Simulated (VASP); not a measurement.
# SrFe2As2 (I4/mmm) in VASP: further runs

SrFe2As2 is run at these levels: PBEsol; tasks: single point.

Program: VASP 6.6.1. These are calculated values, not measurements. Logs are shortened: lines on timing, memory, paths and dates and some standing lists are left out, and cuts for length are marked.

**1. The cell of the first run**

Symmetry: I4/mmm, No. 139, tetragonal system. Conventional cell: a = 3.884 Å, b = 3.884 Å, c = 10.105 Å, α = 90.00°, β = 90.00°, γ = 90.00°. Sr (site symmetry 4/mmm) has 10 As at 3.08 to 3.66 Å and 8 Fe at 3.19 Å and 4 Sr at 3.88 Å within 4.1 Å. Within 3.0 Å of Fe (site symmetry -4m2) lie 4 As at 2.25 Å and 4 Fe at 2.75 Å. Within 3.1 Å of As (site symmetry 4mm) lie 4 Fe at 2.25 Å and 1 As at 2.78 Å and 4 Sr at 3.08 Å.

**2. Single point, PBEsol (15.25 Å³/atom)**

Contents of INCAR:

```
PREC = Accurate
ENCUT = 520
EDIFF = 1E-6
ISMEAR = 0
SIGMA = 0.1
LREAL = False
LASPH = True
NELM = 100
ALGO = Fast
ISIF = 2
LWAVE = False
LCHARG = False
GGA = PS
NBANDS = 26
```

Contents of KPOINTS:

```
regular mesh
0
Gamma
  12 12 12
```

Contents of POSCAR:

```
SrFe2As2
1.0
   -1.9421944329      1.9421944329      5.0523443672
    1.9421944329     -1.9421944329      5.0523443672
    1.9421944329      1.9421944329     -5.0523443672
Sr Fe As
1 2 2
Direct
    0.0000000000      0.0000000000      0.0000000000
    0.2500000000      0.7500000000      0.5000000000
    0.7500000000      0.2500000000      0.5000000000
    0.3625720087      0.3625720087      0.0000000000
    0.6374279913      0.6374279913      0.0000000000
```

Potentials or basis: VASP PAW PBE potentials, release 64 (Sr_sv, Fe, As).

Run with:

```console
$ cat potpaw_PBE.64/Sr_sv/POTCAR potpaw_PBE.64/Fe/POTCAR potpaw_PBE.64/As/POTCAR > POTCAR
$ mpirun -np 1 vasp_std > vasp.out
```

OUTCAR:

```text
PREC = Accurate
   ENCUT = 520
   EDIFF = 1E-6
   ISMEAR = 0
   LREAL = False
   LASPH = True
   NELM = 100
   ISIF = 2
   GGA = PS

 ion  position               nearest neighbor table
   1  0.000  0.000  0.000-   4 3.08   5 3.08   5 3.08   5 3.08   5 3.08   4 3.08   4 3.08   4 3.08
                             2 3.19   3 3.19   3 3.19   2 3.19   3 3.19   2 3.19   2 3.19   3 3.19
   2  0.250  0.750  0.500-   4 2.25   5 2.25   4 2.25   5 2.25   3 2.75   3 2.75   3 2.75   3 2.75
                             1 3.19   1 3.19   1 3.19   1 3.19
   3  0.750  0.250  0.500-   4 2.25   5 2.25   4 2.25   5 2.25   2 2.75   2 2.75   2 2.75   2 2.75
                             1 3.19   1 3.19   1 3.19   1 3.19
   4  0.363  0.363  0.000-   2 2.25   3 2.25   2 2.25   3 2.25   5 2.78   1 3.08   1 3.08   1 3.08
                             1 3.08   1 3.66
   5  0.637  0.637  0.000-   2 2.25   3 2.25   2 2.25   3 2.25   4 2.78   1 3.08   1 3.08   1 3.08
                             1 3.08   1 3.66

  LATTYP: Found a body centered tetragonal cell.
 ALAT       =     3.8843888658
 C/A-ratio  =     2.6013586908

  Lattice vectors:

 A1 = (  -1.9421944329,   1.9421944329,   5.0523443672)
 A2 = (   1.9421944329,  -1.9421944329,   5.0523443672)
 A3 = (   1.9421944329,   1.9421944329,  -5.0523443672)

Analysis of symmetry for initial positions (statically):
=====================================================================
 Subroutine PRICEL returns:
 Original cell was already a primitive cell.

 Routine SETGRP: Setting up the symmetry group for a
 body centered tetragonal supercell.

 Subroutine GETGRP returns: Found 16 space group operations
 (whereof 16 operations were pure point group operations)
 out of a pool of 16 trial point group operations.

The static configuration has the point symmetry D_4h.

Analysis of symmetry for dynamics (positions and initial velocities):
=====================================================================
 Subroutine PRICEL returns:
 Original cell was already a primitive cell.

 Routine SETGRP: Setting up the symmetry group for a
 body centered tetragonal supercell.

 Subroutine GETGRP returns: Found 16 space group operations
 (whereof 16 operations were pure point group operations)
 out of a pool of 16 trial point group operations.

The dynamic configuration has the point symmetry D_4h.

 Subroutine INISYM returns: Found 16 space group operations
 (whereof 16 operations are pure point group operations),
 and found     1 'primitive' translations

----------------------------------------------------------------------------------------

                                     Primitive cell

  volume of cell :      76.2322

  direct lattice vectors                    reciprocal lattice vectors
    -1.942194433  1.942194433  5.052344367     0.000000000  0.257440754  0.098963959
     1.942194433 -1.942194433  5.052344367     0.257440754  0.000000000  0.098963959
     1.942194433  1.942194433 -5.052344367     0.257440754  0.257440754  0.000000000

  length of vectors
     5.750688831  5.750688831  5.750688831     0.275807192  0.275807192  0.364076206

  position of ions in fractional coordinates (direct lattice)
     0.000000000  0.000000000  0.000000000
     0.250000000  0.750000000  0.500000000
     0.750000000  0.250000000  0.500000000
     0.362572009  0.362572009  0.000000000
     0.637427991  0.637427991  0.000000000

  ion indices of the primitive-cell ions
   primitive index   ion index
                 1           1
                 2           2
                 3           3
                 4           4
                 5           5

----------------------------------------------------------------------------------------

 KPOINTS: regular mesh

Automatic generation of k-mesh.
 Grid dimensions read from file:
 generate k-points for:   12   12   12

 Generating k-lattice:

  Cartesian coordinates                     Fractional coordinates (reciprocal lattice)
     0.000000000  0.021453396  0.008246997     0.083333333  0.000000000  0.000000000
     0.021453396  0.000000000  0.008246997     0.000000000  0.083333333  0.000000000
     0.021453396  0.021453396  0.000000000     0.000000000  0.000000000  0.083333333

  Length of vectors
     0.022983933  0.022983933  0.030339684

  Shift w.r.t. Gamma in fractional coordinates (k-lattice)
     0.000000000  0.000000000  0.000000000

 Subroutine IBZKPT returns following result:
 ===========================================

 Found    163 irreducible k-points:

 Following reciprocal coordinates:
            Coordinates               Weight
  0.000000  0.000000  0.000000      1.000000
  0.083333 -0.000000  0.000000      8.000000
  0.166667  0.000000 -0.000000      8.000000
  0.250000  0.000000 -0.000000      8.000000
  0.333333  0.000000 -0.000000      8.000000
  0.416667  0.000000  0.000000      8.000000
[... 16 lines left out ...]
  0.500000  0.166667  0.000000     16.000000
 -0.416667  0.166667 -0.000000     16.000000
 [... further k-points ...]
   k-points           NKPTS =    163   k-points in BZ     NKDIM =    163   number of bands    NBANDS=     26
   number of dos      NEDOS =    301   number of ions     NIONS =      5
   total plane-waves  NPLWV = 110592
   dimension x,y,z NGX =    48 NGY =   48 NGZ =   48
   dimension x,y,z NGXF=    96 NGYF=   96 NGZF=   96
   ions per type =               1   2   2
   NGX,Y,Z   is equivalent  to a cutoff of  13.88, 13.88, 13.88 a.u.
   NGXF,Y,Z  is equivalent  to a cutoff of  27.75, 27.75, 27.75 a.u.
 SYSTEM =  unknown system
   PREC   = accura    normal or accurate (medium, high low for compatibility)
   ISTART =      0    job   : 0-new  1-cont  2-samecut
   ICHARG =      2    charge: 1-file 2-atom 10-const
   ISPIN  =      1    spin polarized calculation?
   LNONCOLLINEAR =      F non collinear calculations
   LSORBIT =      F    spin-orbit coupling
   LASPH  =      T    aspherical Exc in radial PAW
   ENCUT  =  520.0 eV  38.22 Ry    6.18 a.u.  10.69 10.69 10.69*2*pi/ulx,y,z
   NELM   =    100;   NELMIN=  2; NELMDL= -5     # of ELM steps
   EDIFF  = 0.1E-05   stopping-criterion for ELM
   LREAL  =      F    real-space projection
   EDIFFG = 0.1E-04   stopping-criterion for IOM
   NSW    =      0    number of steps for IOM
   IBRION =     -1    ionic relax: 0-MD 1-quasi-New 2-CG
   NFREE  =      0    steps in history (QN), initial steepest desc. (CG)
   ISIF   =      2    stress and relaxation
   ISYM   =      2    0-nonsym 1-usesym 2-fastsym
   POTIM  = 0.5000    time-step for ionic-motion
   TEBEG  =    0.0;   TEEND  =   0.0 temperature during run
   PSTRESS=    0.0 pullay stress
   NELECT =      36.0000    total number of electrons
   NUPDOWN=      -1.0000    fix difference up-down
   EMIN   =  10.00;   EMAX   =-10.00  energy-range for DOS
   EFERMI =   0.00;   METHOD = LEGACY
   ISMEAR =     0;   SIGMA  =   0.10  broadening in eV -4-tet -1-fermi 0-gaus
   EFERMI_NEDOS =   21; number of points for ismear=-14 and -15
   IALGO  =     68    algorithm
   IMIX   =      4    mixing-type and parameters
     AMIX     =   0.40;   BMIX     =  1.00
     AMIX_MAG =   1.60;   BMIX_MAG =  1.00
  volume/ion in A,a.u.               =      15.25       102.89
  Fermi-wavevector in a.u.,A,eV,Ry     =   1.274861  2.409138 22.113153  1.625271
  Thomas-Fermi vector in A             =   2.407606
   LORBIT       =      0    0 simple, 1 ext, 2 COOP (PROOUT), +10 PAW based schemes
   GGA     = PS    functional components
   LHFCALC =     F    Hartree Fock is set to
   AEXX    =    0.0000 exact exchange contribution
   IVDW    =     0    specifies the selected vdW correction
   LEPSILON=     F    determine dielectric tensor
   LRPA    =     F    only Hartree local field effects (RPA)
 non-spin polarized calculation
 RMM-DIIS sequential band-by-band and
 Gauss-broadening in eV      SIGMA  =   0.10
  energy-cutoff  :      520.00
  volume of cell :       76.23
 maximum number of plane-waves:      2074
 NGX is ok and might be reduce to    48
   NGX = 21   NGY = 21   NGZ = 21

 number of electron      36.0000001 magnetization

 Free energy of the ion-electron system (eV)
  ---------------------------------------------------
  ext. energy  EPLUGINS =         0.00000000
  ---------------------------------------------------
  free energy    TOTEN  =       -32.52738752 eV

  energy without entropy =      -32.51679863  energy(sigma->0) =      -32.52209307

 E-fermi :   6.7139     XC(G=0): -11.8016

 val. band max:        6.7053765339   @ k =  -0.2500  -0.3333   0.1667
 cond. band min:       6.7241248345   @ k =  -0.3333   0.3333   0.1667
 fundamental gap:      0.0187483006
 Fermi energy:         6.7139205308

 k-point     1 :       0.0000    0.0000    0.0000
  band No.  band energies     occupation
      1     -27.8621      2.00000
      2     -10.1240      2.00000
      3     -10.0244      2.00000
      4     -10.0244      2.00000
      5      -6.9697      2.00000
      6      -4.0344      2.00000
[... 18 lines left out ...]
     25      11.8417      0.00000
     26      11.8975      0.00000

 k-point     2 :       0.0833   -0.0000    0.0000
  band No.  band energies     occupation
      1     -27.8604      2.00000
      2     -10.1210      2.00000
      3     -10.0733      2.00000
      4     -10.0203      2.00000
      5      -6.8753      2.00000
      6      -4.0718      2.00000
[... 18 lines left out ...]
     25      11.9829      0.00000
     26      12.0866      0.00000

 k-point     3 :       0.1667    0.0000   -0.0000
  band No.  band energies     occupation
      1     -27.8559      2.00000
      2     -10.2019      2.00000
      3     -10.1076      2.00000
      4     -10.0093      2.00000
      5      -6.6178      2.00000
      6      -4.1760      2.00000
[... 18 lines left out ...]
     25      12.2077      0.00000
     26      12.5858      0.00000

 k-point     4 :       0.2500    0.0000   -0.0000
  band No.  band energies     occupation
      1     -27.8496      2.00000
      2     -10.3566      2.00000
      3     -10.0912      2.00000
      4      -9.9941      2.00000
      5      -6.2555      2.00000
      6      -4.3289      2.00000
[... 18 lines left out ...]
     25      12.1657      0.00000
     26      12.6960      0.00000

 k-point     5 :       0.3333    0.0000   -0.0000
  band No.  band energies     occupation
      1     -27.8434      2.00000
      2     -10.4968      2.00000
      3     -10.0724      2.00000
      4      -9.9789      2.00000
      5      -5.8549      2.00000
      6      -4.5125      2.00000
[... 18 lines left out ...]
     25      11.9207      0.00000
     26      12.0474      0.00000

 k-point     6 :       0.4167    0.0000    0.0000
  band No.  band energies     occupation
      1     -27.8388      2.00000
      2     -10.5921      2.00000
      3     -10.0571      2.00000
      4      -9.9676      2.00000
      5      -5.4889      2.00000
      6      -4.7097      2.00000
[... 427 lines left out ...]
 k-point    21 :       0.3333    0.1667    0.0000
  band No.  band energies     occupation
      1     -27.8376      2.00000
      2     -10.4456      2.00000
      3     -10.0953      2.00000
      4     -10.0648      2.00000
      5      -5.6544      2.00000
      6      -4.6003      2.00000
[... 18 lines left out ...]
     25      11.7364      0.00000
     26      12.3338      0.00000

 k-point    22 :       0.4167    0.1667    0.0000
  band No.  band energies     occupation
      1     -27.8332      2.00000
      2     -10.5317      2.00000
      3     -10.0762      2.00000
      4     -10.0454      2.00000
      5      -5.3984      2.00000
      6      -4.7067      2.00000
[... 18 lines left out ...]
     25      11.7804      0.00000
     26      12.3807      0.00000

 k-point    23 :       0.5000    0.1667    0.0000
  band No.  band energies     occupation
      1     -27.8317      2.00000
      2     -10.5642      2.00000
      3     -10.0690      2.00000
      4     -10.0329      2.00000
      5      -5.3508      2.00000
      6      -4.6837      2.00000
[... 18 lines left out ...]
     25      11.8491      0.00000
     26      12.3462      0.00000

 k-point    24 :      -0.4167    0.1667   -0.0000
  band No.  band energies     occupation
      1     -27.8334      2.00000
      2     -10.5358      2.00000
      3     -10.0759      2.00000
      4     -10.0313      2.00000
      5      -5.5439      2.00000
      6      -4.5168      2.00000
[... 18 lines left out ...]
     25      11.8580      0.00000
     26      12.5893      0.00000

 [... further k-points ...]
[... 5 lines left out ...]
  --------------------------------------------------------------------------------------
  -------------------------------------------------------------------------------------
  Total        6.3428924      6.3428924      6.2282506      0.0000000      0.0000000      0.0000000
  in kB      133.3090344    133.3090344    130.8995981      0.0000000      0.0000000      0.0000000
  external PRESSURE =     132.5058890 kB  Pullay stress =       0.0000000 kB

 VOLUME and BASIS-vectors are now :
 -----------------------------------------------------------------------------
  energy-cutoff  :      520.00
  volume of cell :       76.23
      direct lattice vectors                 reciprocal lattice vectors
    -1.942194433  1.942194433  5.052344367     0.000000000  0.257440754  0.098963959
     1.942194433 -1.942194433  5.052344367     0.257440754  0.000000000  0.098963959
     1.942194433  1.942194433 -5.052344367     0.257440754  0.257440754  0.000000000

 POSITION                                       TOTAL-FORCE (eV/Angst)
 -----------------------------------------------------------------------------------
      0.00000      0.00000      0.00000         0.000000      0.000000      0.000000
      1.94219      0.00000      2.52617         0.000000      0.000000      0.000000
      0.00000      1.94219      2.52617         0.000000      0.000000      0.000000
      0.00000      0.00000      3.66368        -0.000000     -0.000000      0.043591
      0.00000      0.00000      6.44101         0.000000      0.000000     -0.043591
 -----------------------------------------------------------------------------------
    total drift:                                0.000000     -0.000000      0.000000

  FREE ENERGIE OF THE ION-ELECTRON SYSTEM (eV)
  ---------------------------------------------------
  free  energy   TOTEN  =       -32.5273875169 eV

  energy  without entropy=      -32.5167986323  energy(sigma->0) =      -32.52209307
```

Run time: 20 min. Hardware: 1 thread of Intel Xeon Platinum 8259CL at 2.50GHz (Skylake/Cascade Lake), shared host; peak memory 0.58 GiB.

What came out:

```yaml
Free_energy: -32.5274 eV
Pressure: 13.3 GPa
Largest_force: 0.044 eV/Å
Band_gap_on_the_k_mesh: zero (bands 18 and 19 overlap by 1.21 eV)
```

Forces on the atoms (eV/Å):
```
Sr   0.000  0.000  0.000
Fe   0.000  0.000  0.000
Fe   0.000  0.000  0.000
As   0.000  0.000  0.044
As   0.000  0.000 -0.044
```

Caveat: the cell stands under pressure; the PAW data sets were made with another functional, which shifts forces and pressure a little; the run has no spin polarisation. Spin polarisation is off, so any magnetic state and its effect on volume and gap are missing.

(Part 1 of 2 ends here.)
